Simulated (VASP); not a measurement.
# AlSi31H (a cell with a defect) in VASP: a series of runs, part 2 of 2

VASP 6.6.1. The steps go on from the part before.

## 3. Single point, PBE, collinear spin

INCAR reads:

```
SYSTEM = AlSi31H
ALGO = Normal
EDIFF = 1E-6
ENCUT = 400
GGA = PE
GGA_COMPAT = .FALSE.
ISIF = 2
ISMEAR = 0
ISPIN = 2
LASPH = .TRUE.
LCHARG = .FALSE.
LORBIT = 11
LREAL = Auto
LWAVE = .FALSE.
MAGMOM = 0.01 0.01 0 0 0.02 0.01 0 0.01 0.01 0.05 0.05 0.01 0.02 0 0.02 0.05 0.01 0.01 0.01 0.01 0.02 0.02 0.01 0.01 0.01 0.02 0.02 0.02 0.01 0.01 0.02 0.01 0
NBANDS = 90
NELECT = 127.0
NELM = 200
NUPDOWN = 1.0
PREC = Accurate
SIGMA = 0.01
```

KPOINTS reads:

```
Automatic mesh
0
Gamma
  1 1 1
  0.25 0.25 0.25
```

POSCAR reads:

```
AlSi31H
1.0
   -5.4697269700      5.4697269700      5.4697269700
    5.4697269700     -5.4697269700      5.4697269700
    5.4697269700      5.4697269700     -5.4697269700
Si Al H
31 1 1
Direct
   -0.0002253447      0.0008012671      0.2529448023
   -0.0002253447      0.2529448023      0.0008012671
   -0.0041540096      0.5000000000      0.7520903894
   -0.0041540096      0.7520903894      0.5000000000
    0.2518425492      0.0020787019      0.0020787019
    0.2468298530      0.2478564648      0.7470551977
    0.2084622649      0.5000000000      0.5000000000
    0.2468298530      0.7470551977      0.2478564648
    0.4989733882     -0.0008012671      0.7521435352
    0.4997483142      0.2319413873      0.5000000000
    0.4997483142      0.5000000000      0.2319413873
    0.4989733882      0.7521435352     -0.0008012671
    0.7497638472     -0.0020787019      0.5000000000
    0.7437556010      0.2479096106      0.2479096106
    0.7497638472      0.5000000000     -0.0020787019
    0.7678069269      0.7680586127      0.7680586127
   -0.0023181457      0.0000379441      0.5000000000
   -0.0123290759      0.2426546381      0.2426546381
   -0.0023181457      0.5000000000      0.0000379441
    0.0044394695      0.7531864045      0.7531864045
    0.2458874747     -0.0039133259      0.2472948941
    0.2458874747      0.2472948941     -0.0039133259
    0.2450162860      0.5000000000      0.7573453619
    0.2450162860      0.7573453619      0.5000000000
    0.4976439102     -0.0000379441     -0.0000379441
    0.4985925806      0.2487917800      0.7527051059
    0.4985925806      0.7527051059      0.2487917800
    0.7498008006      0.0039133259      0.7512082200
    0.7512530650      0.2468135955      0.5000000000
    0.7512530650      0.5000000000      0.2468135955
    0.7498008006      0.7512082200      0.0039133259
    0.5478629026      0.5000000000      0.5000000000
    0.3678840026      0.5000000000      0.5000000000
```

Potentials or basis: VASP PAW PBE potentials, release 64 (Si, Al, H).

On the command line:

```console
$ cat potpaw_PBE.64/Si/POTCAR potpaw_PBE.64/Al/POTCAR potpaw_PBE.64/H/POTCAR > POTCAR
$ mpirun -np 1 vasp_std > vasp.out
```

Run time: 8.7 min. Hardware: 1 thread of Intel Xeon 8259CL, shared host; peak memory 0.77 GiB.

Results (log left out):

- Free energy: -176.8676 eV
- Largest force: 0.054 eV/Å
- Net moment: 1.00 μB per cell
- Site moments: Si +0.01, +0.00, +0.04 (each value once); Al +0.04; H -0.00 μB
- Valence electrons inside the program's atomic spheres: Si 1.68, 1.69, 1.70 (each value once); Al 0.82; H 0.64

Forces in eV/Å, atoms in the order of the input:
```
Si  -0.001 -0.007  0.000
Si  -0.001  0.000 -0.007
Si  -0.005 -0.003  0.005
Si  -0.005  0.005 -0.003
Si  -0.004  0.002  0.002
Si   0.007  0.001  0.000
Si  -0.019  0.019  0.019
Si   0.007  0.000  0.001
Si   0.000 -0.007  0.001
Si   0.005 -0.005  0.001
Si   0.005  0.001 -0.005
Si   0.000  0.001 -0.007
Si  -0.002  0.002  0.004
Si   0.003  0.005  0.005
Si  -0.002  0.004  0.002
Si  -0.001 -0.005 -0.005
Si  -0.005  0.005  0.003
Si   0.009  0.006  0.006
Si  -0.005  0.003  0.005
Si   0.007 -0.001 -0.001
Si   0.001 -0.001  0.002
Si   0.001  0.002 -0.001
Si  -0.006 -0.009  0.006
Si  -0.006  0.006 -0.009
Si  -0.003  0.005  0.005
Si   0.001 -0.001  0.002
Si   0.001  0.002 -0.001
Si  -0.002 -0.001 -0.001
Si   0.001 -0.001 -0.007
Si   0.001 -0.007 -0.001
Si  -0.002 -0.001 -0.001
Al  -0.015  0.015  0.015
H    0.031 -0.031 -0.031
```

Caveat: the k points lie up to 0.81 Å⁻¹ apart, too coarse for converged energies, forces and pressures; the cell carries a net charge on a neutralising background, which shifts energy and pressure; the cell is charged against a uniform background, so pressure and absolute levels hang on convention; the total moment is fixed, so each spin has its own Fermi level and the state may be an excited one.

## 4. Single point, PBE, collinear spin

INCAR reads:

```
SYSTEM = AlSi31H
PREC     = Accurate       ! precision mode
ENCUT    = 400            ! plane-wave cutoff, eV
EDIFF    = 1E-6           ! SCF threshold, eV
ISMEAR   = 0              ! smearing method
SIGMA    = 0.01           ! smearing width, eV
LREAL    = Auto         
LASPH    = .TRUE.         ! aspherical terms in the spheres
NELM     = 200            ! most SCF steps
ALGO     = Normal         ! electronic algorithm
ISIF     = 2              ! what is computed and relaxed
LWAVE    = .FALSE.        ! write WAVECAR
LCHARG   = .FALSE.        ! write CHGCAR
ISPIN    = 2              ! spin polarisation
MAGMOM   = 0.01 0.01 0.01 0.01 0.01 0.01 0.02 0.01 0.01 0 0 0.01 0.01 0.01 0.01 0 0.01 0.02 0.01 0 0.01 0.01 0.02 0.02 0.01 0.01 0.01 0.01 0 0 0.01 0.01 0.01 ! initial moments
LORBIT   = 11             ! projections on sites
NUPDOWN  = 1.0            ! fixed moment
GGA      = PE             ! functional
NBANDS   = 90             ! bands
NELECT   = 129.0        
GGA_COMPAT= .FALSE.
```

KPOINTS is that of step 3.

POSCAR reads:

```
AlSi31H
1.0
   -5.4697269700      5.4697269700      5.4697269700
    5.4697269700     -5.4697269700      5.4697269700
    5.4697269700      5.4697269700     -5.4697269700
Si Al H
31 1 1
Direct
    0.0012636666      0.0000500055      0.2518437241
    0.0012636666      0.2518437241      0.0000500055
   -0.0027012597      0.5000000000      0.7503920094
   -0.0027012597      0.7503920094      0.5000000000
    0.2518299209      0.0007269884      0.0007269884
    0.2494199425      0.2482062815      0.7481562759
    0.1889339871      0.5000000000      0.5000000000
    0.2494199425      0.7481562759      0.2482062815
    0.5012136611     -0.0000500055      0.7517937185
    0.5004588208      0.2376451055      0.5000000000
    0.5004588208      0.5000000000      0.2376451055
    0.5012136611      0.7517937185     -0.0000500055
    0.7511029325     -0.0007269884      0.5000000000
    0.7469067310      0.2496079906      0.2496079906
    0.7511029325      0.5000000000     -0.0007269884
    0.7628137153      0.7623548945      0.7623548945
   -0.0008181393      0.0001768870      0.5000000000
   -0.0117221097      0.2415418243      0.2415418243
   -0.0008181393      0.5000000000      0.0001768870
    0.0039243377      0.7525822774      0.7525822774
    0.2495842122     -0.0036130294      0.2487610092
    0.2495842122      0.2487610092     -0.0036130294
    0.2467360661      0.5000000000      0.7584581757
    0.2467360661      0.7584581757      0.5000000000
    0.4990049737     -0.0001768870     -0.0001768870
    0.5008232030      0.2476259615      0.7512389908
    0.5008232030      0.7512389908      0.2476259615
    0.7531972415      0.0036130294      0.7523740385
    0.7513420603      0.2474177226      0.5000000000
    0.7513420603      0.5000000000      0.2474177226
    0.7531972415      0.7523740385      0.0036130294
    0.5348593648      0.5000000000      0.5000000000
    0.3559090344      0.5000000000      0.5000000000
```

Potentials or basis: VASP PAW PBE potentials, release 64 (Si, Al, H).

On the command line:

```console
$ cat potpaw_PBE.64/Si/POTCAR potpaw_PBE.64/Al/POTCAR potpaw_PBE.64/H/POTCAR > POTCAR
$ mpirun -np 1 vasp_std > vasp.out
```

OUTCAR:

```text
SYSTEM = AlSi31H
   PREC = Accurate
   ENCUT = 400
   EDIFF = 1E-6
   ISMEAR = 0
   LREAL = Auto
   LASPH = .TRUE.
   NELM = 200
   ISIF = 2
   ISPIN = 2
   LORBIT = 11
   NUPDOWN = 1.0
   GGA = PE
   NELECT = 129.0

 ion  position               nearest neighbor table
   1  0.001  0.000  0.252-  31 2.35  17 2.36  18 2.36  21 2.37
   2  0.001  0.252  0.000-  28 2.35  19 2.36  18 2.36  22 2.37
   3  0.997  0.500  0.750-  23 2.34  19 2.36  20 2.37  29 2.37
   4  0.997  0.750  0.500-  24 2.34  17 2.36  20 2.37  30 2.37
   5  0.252  0.001  0.001-  25 2.35  20 2.35  22 2.37  21 2.37
   6  0.249  0.248  0.748-  22 2.35  17 2.36  23 2.36  26 2.37
[... 24 lines left out ...]
  31  0.753  0.752  0.004-  16 2.35   1 2.35  15 2.37  12 2.37
  32  0.535  0.500  0.500-  33 1.70  11 2.40  16 2.40  10 2.40
  33  0.356  0.500  0.500-   7 1.58  32 1.70

  LATTYP: Found a body centered cubic cell.
 ALAT       =    10.9394539400

  Lattice vectors:

 A1 = (  -5.4697269700,   5.4697269700,   5.4697269700)
 A2 = (   5.4697269700,  -5.4697269700,   5.4697269700)
 A3 = (   5.4697269700,   5.4697269700,  -5.4697269700)

Analysis of symmetry for initial positions (statically):
=====================================================================
 Subroutine PRICEL returns:
 Original cell was already a primitive cell.

 Routine SETGRP: Setting up the symmetry group for a
 body centered cubic supercell.

 Subroutine GETGRP returns: Found  6 space group operations
 (whereof  2 operations were pure point group operations)
 out of a pool of 48 trial point group operations.

The static configuration has the point symmetry C_1h.
 The point group associated with its full space group is C_3v.

Analysis of symmetry for dynamics (positions and initial velocities):
=====================================================================
 Subroutine PRICEL returns:
 Original cell was already a primitive cell.
[... 227 lines left out ...]
      6      -3.6611      1.00000
[... 68 lines left out ...]
     75       7.3248      0.00000
     76       7.3248      0.00000
 Fermi energy:         5.2732958905

 spin component 2

 k-point     1 :       0.2500    0.2500    0.2500
  band No.  band energies     occupation
      1      -5.5393      1.00000
      2      -5.4720      1.00000
      3      -5.4720      1.00000
      4      -5.2427      1.00000
      5      -3.7616      1.00000
      6      -3.6324      1.00000
[... 68 lines left out ...]
     75       7.3515      0.00000
     76       7.3515      0.00000
 [bands above 76 left out]

------------------------ aborting loop because EDIFF is reached ----------------------------------------

  FORCE on cell =-STRESS in cart. coord.  units (eV):
  Direction    XX          YY          ZZ          XY          YZ          ZX
  --------------------------------------------------------------------------------------
  -------------------------------------------------------------------------------------
  Total       17.9711765     17.9711765     17.9711765     -0.0836962      0.0836962     -0.0836962
  in kB       43.9875886     43.9875886     43.9875886     -0.2048610      0.2048610     -0.2048610
  external PRESSURE =      43.9875886 kB  Pullay stress =       0.0000000 kB

 VOLUME and BASIS-vectors are now :
 -----------------------------------------------------------------------------
  energy-cutoff  :      400.00
  volume of cell :      654.57
      direct lattice vectors                 reciprocal lattice vectors
    -5.469726970  5.469726970  5.469726970     0.000000000  0.091412241  0.091412241
     5.469726970 -5.469726970  5.469726970     0.091412241  0.000000000  0.091412241
     5.469726970  5.469726970 -5.469726970     0.091412241  0.091412241  0.000000000

 POSITION                                       TOTAL-FORCE (eV/Angst)
 -----------------------------------------------------------------------------------
      1.37088      1.38415     -1.37033        -0.000497      0.001938     -0.001265
      1.37088     -1.37033      1.38415        -0.000497     -0.001265      0.001938
      1.38435      6.82453      4.08538        -0.003734      0.000793      0.003734
      1.38435      4.08538      6.82453        -0.003734      0.003734      0.000793
     -1.36949      1.37744      1.37744        -0.002012      0.000583      0.000583
      4.08557      4.09885     -1.37033        -0.001938      0.000497     -0.001265
[... 25 lines left out ...]
      2.54419      2.92553      2.92553         0.017164     -0.017164     -0.017164
      3.52300      1.94673      1.94673        -0.003732      0.003732      0.003732
 -----------------------------------------------------------------------------------
    total drift:                                0.001854     -0.001855     -0.001855

  FREE ENERGIE OF THE ION-ELECTRON SYSTEM (eV)
  ---------------------------------------------------
  free  energy   TOTEN  =      -164.9167744934 eV

  energy  without entropy=     -164.9167744934  energy(sigma->0) =     -164.91677449

 total charge

# of ion       s       p       d       tot
------------------------------------------
    1        0.741   0.951   0.000   1.693
    2        0.741   0.951   0.000   1.693
    3        0.740   0.951   0.000   1.691
    4        0.740   0.951   0.000   1.691
    5        0.745   0.953   0.000   1.698
    6        0.741   0.951   0.000   1.693
[... 25 lines left out ...]
   32        0.430   0.426   0.000   0.856
   33        0.616   0.012   0.000   0.628
--------------------------------------------------
tot         24.067  30.059   0.000  54.126

 magnetization (x)

# of ion       s       p       d       tot
------------------------------------------
    1        0.003   0.002   0.000   0.004
    2        0.003   0.002   0.000   0.004
    3        0.001   0.001   0.000   0.003
    4        0.001   0.001   0.000   0.003
    5        0.005   0.001   0.000   0.006
    6        0.003   0.002   0.000   0.004
[... 25 lines left out ...]
   32        0.004   0.014   0.000   0.018
   33        0.003   0.001   0.000   0.004
--------------------------------------------------
tot          0.105   0.113   0.000   0.218
```

OSZICAR:

```text
N       E                     dE             d eps       ncg     rms          rms(c)
DAV:   1     0.276444549705E+03    0.27644E+03   -0.41465E+04   360   0.955E+02
DAV:   2    -0.139249778215E+03   -0.41569E+03   -0.38777E+03   428   0.162E+02
DAV:   3    -0.167936186885E+03   -0.28686E+02   -0.27945E+02   456   0.376E+01
DAV:   4    -0.168605242396E+03   -0.66906E+00   -0.66235E+00   432   0.671E+00
DAV:   5    -0.168621578745E+03   -0.16336E-01   -0.16318E-01   432   0.110E+00    0.198E+01
DAV:   6    -0.165928961274E+03    0.26926E+01   -0.18912E+00   408   0.300E+00    0.121E+01
DAV:   7    -0.164887175321E+03    0.10418E+01   -0.33586E+00   422   0.411E+00    0.119E+00
DAV:   8    -0.164906157793E+03   -0.18982E-01   -0.28575E-01   400   0.137E+00    0.840E-01
DAV:   9    -0.164910192773E+03   -0.40350E-02   -0.24150E-02   430   0.376E-01    0.459E-01
DAV:  10    -0.164914355870E+03   -0.41631E-02   -0.64549E-03   416   0.192E-01    0.198E-01
DAV:  11    -0.164916101758E+03   -0.17459E-02   -0.13765E-03   408   0.984E-02    0.984E-02
DAV:  12    -0.164916648291E+03   -0.54653E-03   -0.40014E-04   400   0.538E-02    0.469E-02
DAV:  13    -0.164916758007E+03   -0.10972E-03   -0.11763E-04   414   0.305E-02    0.172E-02
DAV:  14    -0.164916772556E+03   -0.14549E-04   -0.24367E-05   400   0.129E-02    0.576E-03
DAV:  15    -0.164916773684E+03   -0.11284E-05   -0.20498E-06   340   0.434E-03    0.281E-03
DAV:  16    -0.164916774493E+03   -0.80922E-06   -0.13357E-06   296   0.278E-03
   1 F= -.16491677E+03 E0= -.16491677E+03  d E =-.129716E-18  mag=     1.0000
```

stdout:

```text
POSCAR found type information on POSCAR SiAlH
 POSCAR found :  3 types and      33 ions
 scaLAPACK will be used
 LDA part: xc-table for (Slater+PW92), standard interpolation
 POSCAR, INCAR and KPOINTS ok, starting setup
 FFT: planning ... GRIDC
 FFT: planning ... GRID_SOFT
 FFT: planning ... GRID
 WAVECAR not read
 entering main loop
 the old and the new charge density differ
 old charge density:   128.00000 new  129.00000
    0.198E+01
```

It took 8.4 min on 1 thread of Intel Xeon 8259CL, shared host; peak memory 0.76 GiB.

What came out:

| Quantity | Value |
| --- | --- |
| Free energy | -164.9168 eV |
| Largest force | 0.030 eV/Å |
| Net moment | 1.00 μB per cell |
| Site moments | Si +0.00, +0.01, +0.06 (each value once); Al +0.02; H +0.00 μB |
| Valence electrons inside the program's atomic spheres | Si 1.69, 1.70, 1.73, 1.71 (each value once); Al 0.86; H 0.63 |

Forces on the atoms (eV/Å):
```
Si   0.000  0.002 -0.001
Si   0.000 -0.001  0.002
Si  -0.004  0.001  0.004
Si  -0.004  0.004  0.001
Si  -0.002  0.001  0.001
Si  -0.002  0.000 -0.001
Si  -0.004  0.004  0.004
Si  -0.002 -0.001  0.000
Si   0.001  0.002  0.000
Si  -0.006  0.006 -0.003
Si  -0.006 -0.003  0.006
Si   0.001  0.000  0.002
Si  -0.001  0.001  0.002
Si  -0.001  0.004  0.004
Si  -0.001  0.002  0.001
Si   0.003  0.006  0.006
Si   0.001 -0.001 -0.001
Si   0.003 -0.002 -0.002
Si   0.001 -0.001 -0.001
Si   0.001  0.000  0.000
Si   0.002  0.000  0.001
Si   0.002  0.001  0.000
Si   0.002 -0.003 -0.002
Si   0.002 -0.002 -0.003
Si   0.001 -0.001 -0.001
Si   0.000 -0.002  0.001
Si   0.000  0.001 -0.002
Si  -0.001  0.000 -0.002
Si   0.000  0.000 -0.001
Si   0.000 -0.001  0.000
Si  -0.001 -0.002  0.000
Al   0.017 -0.017 -0.017
H   -0.004  0.004  0.004
```

Caveat: the k points lie up to 0.81 Å⁻¹ apart, too coarse for converged energies, forces and pressures; the cell carries a net charge on a neutralising background, which shifts energy and pressure; the cell is charged against a uniform background, so pressure and absolute levels hang on convention; the total moment is fixed, so each spin has its own Fermi level and the state may be an excited one.
